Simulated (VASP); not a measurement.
# Relaxed cell of BaF2 (Frankdicksonite): a test of cutoff and mesh, part 2 of 2

How far does the relaxed cell of BaF2 (Frankdicksonite) depend on cutoff and k mesh? The starting structure is a measured crystal structure from the Crystallography Open Database. The first relaxation on each setting starts from this cell expanded by 3 % in volume.

VASP 6.6.1.

Results so far: reference 19.66 Å³ an atom; a cutoff of 400 eV 18.22 Å³ an atom; a 3×3×3 mesh 19.66 Å³ an atom.

### Step 5. Relaxation with a cutoff of 680 eV

Level of this step: PBEsol; plane waves and PAW (Ba_sv, F) (VASP).

Against step 2 the input has ENCUT = 680. This run starts from the cell of an earlier relaxation, which isn't shown; the restart sets up the plane waves anew.

INCAR reads:

```
SYSTEM = BaF2
PREC = Accurate
ENCUT = 680
EDIFF = 1E-06
NELM = 100
ISMEAR = 0
SIGMA = 0.03
LREAL = .FALSE.
ALGO = Normal
GGA = PS
NBANDS = 18
LORBIT = 11
LWAVE = .FALSE.
LCHARG = .FALSE.
KPAR = 4
IBRION = 2
NSW = 50
ISIF = 3
EDIFFG = -0.006
```

POSCAR reads:

```
BaF2
1.0
    0.0000000000      3.0874995779      3.0874995779
    3.0874995779      0.0000000000      3.0874995779
    3.0874995779      3.0874995779      0.0000000000
Ba F
1 2
Direct
    0.0000000000      0.0000000000      0.0000000000
    0.7500000000      0.7500000000      0.7500000000
    0.2500000000      0.2500000000      0.2500000000
```

KPOINTS reads:

```
Automatic mesh
0
Gamma
6 6 6
0 0 0
```

Potentials, in the order of the species: Ba_sv and F (PBE family, release 64).

Run with:

```console
mpirun -np 4 vasp_std
```

The log of the run:

```text
[... set-up lines as in an earlier step ...]
 entering main loop
       N       E                     dE             d eps       ncg     rms          rms(c)
DAV:   1     0.175514496834E+03    0.17551E+03   -0.15413E+04   576   0.156E+03
DAV:   2    -0.102267092530E+02   -0.18574E+03   -0.18065E+03   706   0.294E+02
DAV:   3    -0.189777511024E+02   -0.87510E+01   -0.87240E+01   742   0.675E+01
DAV:   4    -0.191516112232E+02   -0.17386E+00   -0.17376E+00   726   0.873E+00
[...]
DAV:  11    -0.176478258504E+02    0.80055E-05   -0.20153E-04   736   0.108E-01    0.219E-02
DAV:  12    -0.176478631224E+02   -0.37272E-04   -0.88221E-05   602   0.591E-02    0.383E-03
DAV:  13    -0.176478632080E+02   -0.85567E-07   -0.83843E-07   634   0.701E-03
   1 F= -.17647863E+02 E0= -.17647863E+02  d E =-.176479E+02
[...]
reached required accuracy - stopping structural energy minimisation
```

Elapsed: 12 s, on 4 MPI ranks of AMD EPYC 7R43, shared host; peak memory 0.86 GiB.

OUTCAR, selected parts (step 5):

```text
  Total       -0.0037898     -0.0037898     -0.0037898      0.0000000     -0.0000000      0.0000000
  in kB       -0.1031521     -0.1031521     -0.1031521      0.0000000     -0.0000000      0.0000000
  external PRESSURE =      -0.1031521 kB  Pullay stress =       0.0000000 kB

 POSITION                                       TOTAL-FORCE (eV/Angst)
 -----------------------------------------------------------------------------------
      0.00000      0.00000      0.00000        -0.000000     -0.000000      0.000000
      4.63125      4.63125      4.63125        -0.000000      0.000000      0.000000
      1.54375      1.54375      1.54375         0.000000      0.000000     -0.000000
 -----------------------------------------------------------------------------------
    total drift:                                0.000000     -0.000000      0.000000

  FREE ENERGIE OF THE ION-ELECTRON SYSTEM (eV)
  ---------------------------------------------------
  free  energy   TOTEN  =       -17.6478632080 eV

  energy  without entropy=      -17.6478632080  energy(sigma->0) =      -17.64786321

[... 2 parts as in an earlier step ...]

[... 2 further parts left out ...]
[key lines of the parts left out:]
E-fermi :  -1.9992
```

With a cutoff of 680 eV the cell ends at 19.621 Å³ an atom, -0.20 % from the reference.

### Step 6. Relaxation with an 8×8×8 mesh

Against step 2 the input has an 8×8×8 mesh. This run starts from the cell of an earlier relaxation, which isn't shown; the restart sets up the plane waves anew.

INCAR, as its differences from that of step 5:

```diff
@@ -2,3 +2,3 @@
 PREC = Accurate
-ENCUT = 680
+ENCUT = 520
 EDIFF = 1E-06
```

POSCAR reads:

```
BaF2
1.0
    0.0000000000      3.0895058397      3.0895058397
    3.0895058397      0.0000000000      3.0895058397
    3.0895058397      3.0895058397      0.0000000000
Ba F
1 2
Direct
    0.0000000000      0.0000000000      0.0000000000
    0.7500000000      0.7500000000      0.7500000000
    0.2500000000      0.2500000000      0.2500000000
```

KPOINTS reads:

```
Automatic mesh
0
Gamma
8 8 8
0 0 0
```

Run with:

```console
mpirun -np 4 vasp_std
```

The log of the run:

```text
[... set-up lines as in an earlier step ...]
 entering main loop
       N       E                     dE             d eps       ncg     rms          rms(c)
DAV:   1     0.146641338294E+03    0.14664E+03   -0.13090E+04  1044   0.125E+03
DAV:   2    -0.124689625064E+02   -0.15911E+03   -0.15605E+03  1314   0.269E+02
DAV:   3    -0.190478174171E+02   -0.65789E+01   -0.65599E+01  1362   0.576E+01
DAV:   4    -0.191514840812E+02   -0.10367E+00   -0.10358E+00  1330   0.665E+00
[...]
DAV:  11    -0.176416473293E+02    0.10533E-04   -0.16443E-04  1284   0.986E-02    0.197E-02
DAV:  12    -0.176416859399E+02   -0.38611E-04   -0.80144E-05  1096   0.550E-02    0.382E-03
DAV:  13    -0.176416860126E+02   -0.72700E-07   -0.67917E-07  1190   0.596E-03
   1 F= -.17641686E+02 E0= -.17641686E+02  d E =-.176417E+02
[...]
reached required accuracy - stopping structural energy minimisation
```

Elapsed: 9.4 s, on 4 MPI ranks; peak memory 0.64 GiB.

OUTCAR, selected parts (step 6):

```text
  Total       -0.0137214     -0.0137214     -0.0137214      0.0000000      0.0000000      0.0000000
  in kB       -0.3727448     -0.3727448     -0.3727448      0.0000000      0.0000000      0.0000000
  external PRESSURE =      -0.3727448 kB  Pullay stress =       0.0000000 kB

 POSITION                                       TOTAL-FORCE (eV/Angst)
 -----------------------------------------------------------------------------------
      0.00000      0.00000      0.00000         0.000000     -0.000000      0.000000
      4.63426      4.63426      4.63426         0.000000      0.000000     -0.000000
      1.54475      1.54475      1.54475        -0.000000     -0.000000      0.000000
 -----------------------------------------------------------------------------------
    total drift:                               -0.000000     -0.000000      0.000000

  FREE ENERGIE OF THE ION-ELECTRON SYSTEM (eV)
  ---------------------------------------------------
  free  energy   TOTEN  =       -17.6416860126 eV

  energy  without entropy=      -17.6416860126  energy(sigma->0) =      -17.64168601

[... 1 part as in an earlier step ...]

[... 3 further parts left out ...]
[key lines of the parts left out:]
E-fermi :  -2.0198
```

With an 8×8×8 mesh the cell ends at 19.660 Å³ an atom, +0.00 % from the reference.

### Step 7. Comparison

| run | volume (Å³/atom) | change (%) | pressure left (GPa) | core minutes |
| --- | --- | --- | --- | --- |
| reference | 19.66 | - | -0.04 | 1.84 |
| a cutoff of 400 eV | 18.215 | -7.35 | -0.02 | 1.92 |
| a 3×3×3 mesh | 19.661 | 0.01 | -0.02 | 0.667 |
| a cutoff of 680 eV | 19.621 | -0.2 | -0.01 | 2.61 |
| an 8×8×8 mesh | 19.66 | 0.0 | -0.04 | 2.63 |

Core minutes are wall time times ranks, summed over the relaxations behind a row (those for a bulk modulus apart), on shared hosts.

### Step 8. Summary of results

```json
{
 "volume of the reference": "19.66 Å³/atom",
 "volume against the reference, a cutoff of 400 eV": "-7.35 %",
 "volume against the reference, a 3×3×3 mesh": "+0.01 %",
 "volume against the reference, a cutoff of 680 eV": "-0.20 %",
 "volume against the reference, an 8×8×8 mesh": "+0.00 %"
}
```

**Reading.** The volume moves most with a cutoff of 400 eV: -7.35 % against the reference (520 eV, 6×6×6 mesh). On finer settings it changes by -0.20 % with a cutoff of 680 eV and +0.00 % with an 8×8×8 mesh. The relaxations stop with up to 0.04 GPa left, which at a bulk modulus of 50 GPa, to name a scale, is 0.08 % of the volume. That understates it: a restart alone still moved the volume by up to 2.6 %. A cell that shrinks at the lower cutoff is the usual mark of Pulay stress, the error that a plane-wave basis makes when it is kept while the volume changes. Further runs on this material are not shown.

[Lines on the potential files, build, host, timing and source positions are cut from VASP's logs without a mark.]

[Logs are printed without paths, hosts, clocks, repeated set-up lines and the standing remarks that a program may print on its own settings, such as how far it seeks lower states.]

[Hosts, paths, dates, database ids (printed as entryN), source tags and the programs' standing remarks are cut or masked in the printed files.]
